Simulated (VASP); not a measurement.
# CaCoSi (P-6m2) in VASP: single point with PBEsol

Aim: the single point of CaCoSi with PBEsol.

All numbers are computed with VASP 6.6.1; they aren't measurements. Logs are shortened: lines on timing, memory, paths and dates and some standing lists are left out, and cuts for length are marked.

**1. The cell of the first run**

It takes space group P-6m2 (No. 187, hexagonal). The conventional cell has a = 4.147 Å, b = 4.147 Å, c = 4.330 Å, α = 90.00°, β = 90.00°, γ = 120.00°. Around Ca (site symmetry -6m2) lie 6 Co at 3.23 Å and 6 Si at 3.23 Å. Co (site symmetry -6m2) has 3 Si at 2.39 Å as nearest neighbours. Si (site symmetry -6m2) has 3 Co at 2.39 Å as nearest neighbours.

The cell comes from a database or a generator and needn't be the stable form of this composition.

**2. Single point, PBEsol, collinear spin, typed start (Zn replaced by Co, lengths x 1.006, strained and moved within the space group)**

Contents of INCAR:

```
  PREC = Accurate
  ENCUT = 520
  EDIFF = 1E-6
  ISMEAR = 0
  SIGMA = 0.1
  LREAL = F
  LASPH = T
  NELM = 150
  ALGO = Normal
  ISIF = 2
  LWAVE = F
  LCHARG = F
  ISPIN = 2
  MAGMOM = 0 3 0
  LORBIT = 11
  LMAXMIX = 4
  GGA = PS
  NBANDS = 22
```

Contents of KPOINTS:

```
regular mesh
0
Gamma
  6 6 4
```

Contents of POSCAR:

```
CaCoSi
1.0
    4.1474899496      0.0000000000      0.0000000000
   -2.0737449748      3.5918316582      0.0000000000
    0.0000000000      0.0000000000      4.3297081133
Ca Co Si
1 1 1
Direct
    0.3333333300      0.6666666700      0.0000000000
    0.6666666700      0.3333333300      0.5000000000
    0.0000000000      0.0000000000      0.5000000000
```

Potentials or basis: VASP PAW PBE potentials, release 64 (Ca_sv, Co, Si).

Started as:

```sh
$ cat potpaw_PBE.64/Ca_sv/POTCAR potpaw_PBE.64/Co/POTCAR potpaw_PBE.64/Si/POTCAR > POTCAR
$ mpirun -np 1 vasp_std > vasp.out
```

OUTCAR:

```text
PREC = Accurate
   ENCUT = 520
   EDIFF = 1E-6
   ISMEAR = 0
   LREAL = F
   LASPH = T
   NELM = 150
   ISIF = 2
   ISPIN = 2
   LORBIT = 11
   GGA = PS

 ion  position               nearest neighbor table
   1  0.333  0.667  0.000-
   2  0.667  0.333  0.500-   3 2.39   3 2.39   3 2.39
   3  0.000  0.000  0.500-   2 2.39   2 2.39   2 2.39

  LATTYP: Found a hexagonal cell.
 ALAT       =     4.1474899496
 C/A-ratio  =     1.0439345643

  Lattice vectors:

 A1 = (   4.1474899496,   0.0000000000,   0.0000000000)
 A2 = (  -2.0737449748,   3.5918316582,   0.0000000000)
 A3 = (   0.0000000000,   0.0000000000,   4.3297081133)

Analysis of symmetry for initial positions (statically):
=====================================================================
 Subroutine PRICEL returns:
 Original cell was already a primitive cell.

 Routine SETGRP: Setting up the symmetry group for a
 hexagonal supercell.

 Subroutine GETGRP returns: Found 12 space group operations
 (whereof 12 operations were pure point group operations)
 out of a pool of 24 trial point group operations.

The static configuration has the point symmetry D_3h.

Analysis of symmetry for dynamics (positions and initial velocities):
=====================================================================
 Subroutine PRICEL returns:
 Original cell was already a primitive cell.

 Routine SETGRP: Setting up the symmetry group for a
 hexagonal supercell.

 Subroutine GETGRP returns: Found 12 space group operations
 (whereof 12 operations were pure point group operations)
 out of a pool of 24 trial point group operations.

The dynamic configuration has the point symmetry D_3h.

Analysis of structural, dynamic, and magnetic symmetry:
=====================================================================
 Subroutine PRICEL returns:
 Original cell was already a primitive cell.

 Routine SETGRP: Setting up the symmetry group for a
 hexagonal supercell.

 Subroutine GETGRP returns: Found 12 space group operations
 (whereof 12 operations were pure point group operations)
 out of a pool of 24 trial point group operations.

The overall configuration has the point symmetry D_3h.

 Subroutine INISYM returns: Found 12 space group operations
 (whereof 12 operations are pure point group operations),
 and found     1 'primitive' translations

[... 113 lines left out ...]
  volume/ion in A,a.u.               =      21.50       145.09
  Fermi-wavevector in a.u.,A,eV,Ry     =   1.160907  2.193796 18.336643  1.347705
  Thomas-Fermi vector in A             =   2.297485
   LORBIT       =     11    0 simple, 1 ext, 2 COOP (PROOUT), +10 PAW based schemes
   GGA     = PS    functional components
   LHFCALC =     F    Hartree Fock is set to
   AEXX    =    0.0000 exact exchange contribution
   IVDW    =     0    specifies the selected vdW correction
   LEPSILON=     F    determine dielectric tensor
   LRPA    =     F    only Hartree local field effects (RPA)
 spin polarized calculation
 Gauss-broadening in eV      SIGMA  =   0.10
  energy-cutoff  :      520.00
  volume of cell :       64.50
 maximum number of plane-waves:      1768
 NGX is ok and might be reduce to    32
   NGX = 15   NGY = 15   NGZ = 17

 number of electron      23.0000004 magnetization       0.2825783

 Free energy of the ion-electron system (eV)
  ---------------------------------------------------
  ext. energy  EPLUGINS =         0.00000000
  ---------------------------------------------------
  free energy    TOTEN  =       -16.22729215 eV

  energy without entropy =      -16.20821007  energy(sigma->0) =      -16.21775111

 E-fermi :   4.2947     XC(G=0):  -9.8314

 val. band max:        4.2890355403   @ k =   0.5000  -0.0000   0.5000
 cond. band min:       4.3292691547   @ k =   0.3333  -0.0000   0.2500
 fundamental gap:      0.0402336144
 Fermi energy:         4.2946800182

 spin component 1

 k-point     1 :       0.0000    0.0000    0.0000
  band No.  band energies     occupation
      1     -36.1029      1.00000
      2     -17.1844      1.00000
      3     -17.1844      1.00000
      4     -17.1599      1.00000
      5      -4.2055      1.00000
      6       2.0964      1.00000
[... 514 lines left out ...]
     21      12.2786      0.00000
     22      13.3251      0.00000
 Fermi energy:         4.2946800182

 spin component 2

 k-point     1 :       0.0000    0.0000    0.0000
  band No.  band energies     occupation
      1     -36.1033      1.00000
      2     -17.1852      1.00000
      3     -17.1852      1.00000
      4     -17.1604      1.00000
      5      -4.2018      1.00000
      6       2.2510      1.00000
[... 514 lines left out ...]
     21      12.2963      0.00000
     22      13.3604      0.00000

------------------------ aborting loop because EDIFF is reached ----------------------------------------

  FORCE on cell =-STRESS in cart. coord.  units (eV):
  Direction    XX          YY          ZZ          XY          YZ          ZX
  --------------------------------------------------------------------------------------
  -------------------------------------------------------------------------------------
  Total       -5.3012976     -5.3012976     -2.3610980      0.0000000     -0.0000000     -0.0000000
  in kB     -131.6839453   -131.6839453    -58.6495475      0.0000000     -0.0000000     -0.0000000
  external PRESSURE =    -107.3391461 kB  Pullay stress =       0.0000000 kB

 VOLUME and BASIS-vectors are now :
 -----------------------------------------------------------------------------
  energy-cutoff  :      520.00
  volume of cell :       64.50
      direct lattice vectors                 reciprocal lattice vectors
     4.147489950  0.000000000  0.000000000     0.241109686  0.139204742  0.000000000
    -2.073744975  3.591831658  0.000000000     0.000000000  0.278409484  0.000000000
     0.000000000  0.000000000  4.329708113     0.000000000  0.000000000  0.230962451

 POSITION                                       TOTAL-FORCE (eV/Angst)
 -----------------------------------------------------------------------------------
     -0.00000      2.39455      0.00000        -0.000000      0.000000      0.000000
      2.07374      1.19728      2.16485         0.000000     -0.000000      0.000000
      0.00000      0.00000      2.16485         0.000000      0.000000      0.000000
 -----------------------------------------------------------------------------------
    total drift:                                0.000016     -0.000009     -0.000000

  FREE ENERGIE OF THE ION-ELECTRON SYSTEM (eV)
  ---------------------------------------------------
  free  energy   TOTEN  =       -16.2272921463 eV

  energy  without entropy=      -16.2082100732  energy(sigma->0) =      -16.21775111

 total charge

# of ion       s       p       d       tot
------------------------------------------
    1        2.044   5.845   0.216   8.104
    2        0.455   0.308   7.371   8.135
    3        0.785   0.820   0.000   1.605
--------------------------------------------------
tot          3.284   6.973   7.587  17.844

 magnetization (x)

# of ion       s       p       d       tot
------------------------------------------
    1        0.000   0.001  -0.002  -0.001
    2        0.002   0.006   0.273   0.281
    3       -0.000  -0.008   0.000  -0.008
--------------------------------------------------
tot          0.002  -0.000   0.270   0.272
```

OSZICAR:

```text
N       E                     dE             d eps       ncg     rms          rms(c)
DAV:   1     0.153251079695E+03    0.15325E+03   -0.10087E+04  1848   0.100E+03
DAV:   2    -0.947791431465E+01   -0.16273E+03   -0.15598E+03  1920   0.269E+02
DAV:   3    -0.185349473211E+02   -0.90570E+01   -0.88651E+01  3018   0.613E+01
[... 11 lines left out ...]
DAV:  15    -0.162272717934E+02   -0.16747E-04   -0.98201E-05  2750   0.699E-02    0.271E-02
DAV:  16    -0.162272854453E+02   -0.13652E-04   -0.34152E-05  2818   0.377E-02    0.280E-02
DAV:  17    -0.162272889647E+02   -0.35194E-05   -0.70391E-06  2094   0.196E-02    0.234E-02
DAV:  18    -0.162272918160E+02   -0.28513E-05   -0.81482E-05  2398   0.720E-02    0.569E-03
DAV:  19    -0.162272921463E+02   -0.33031E-06   -0.94175E-06  2708   0.173E-02
   1 F= -.16227292E+02 E0= -.16217751E+02  d E =-.190821E-01  mag=     0.2839
```

Wall time 45 s (1 thread of AMD EPYC 9R45 (Zen 5), shared host); peak memory 0.2 GiB.

Results:

| Property | Result |
| --- | --- |
| Free energy | -16.2273 eV |
| Pressure | -10.7 GPa |
| Band gap on the k mesh | none (metal or under the smearing width) |
| Net moment | 0.28 μB per cell |
| Site moments | Ca -0.00; Co +0.28; Si -0.01 μB |
| Valence electrons inside the program's atomic spheres | Ca 8.10; Co 8.13; Si 1.60 |

Stress tensor (GPa, compression positive):
```
-13.17   0.00   0.00
  0.00 -13.17   0.00
  0.00   0.00  -5.86
```

Levels at points of the mesh, in eV from the Fermi level:
Spin up:
```
           k point  band 7  band 8  band 9  band 10  band 11  band 12  band 13  band 14  band 15  band 16
(0.00, 0.00, 0.00)   -2.20   -1.45   -0.75    -0.75    -0.17     1.73     1.73     2.02     3.51     4.37
(0.50, 0.00, 0.00)   -1.53   -1.48   -1.33    -0.92    -0.90     0.32     0.94     1.89     4.26     4.27
(0.00, 0.00, 0.50)   -2.21   -2.21   -0.89    -0.89    -0.43     2.97     2.97     3.29     3.29     3.50
(0.50, 0.00, 0.50)   -2.45   -1.46   -1.07    -0.88    -0.43    -0.12    -0.09     0.70     4.35     4.77
```
Spin down:
```
           k point  band 9  band 10  band 11  band 12  band 13  band 14
(0.00, 0.00, 0.00)   -0.49    -0.49    -0.16     1.81     1.81     2.08
(0.50, 0.00, 0.00)   -1.15    -0.70    -0.66     0.41     1.04     1.96
(0.00, 0.00, 0.50)   -0.65    -0.65    -0.20     3.06     3.06     3.34
(0.50, 0.00, 0.50)   -0.85    -0.64    -0.20    -0.02    -0.01     0.81
```

Caveat: the k mesh is coarse (spacing up to 0.36 Å⁻¹), so the values aren't converged; the PAW data sets were made with another functional, which shifts forces and pressure a little.
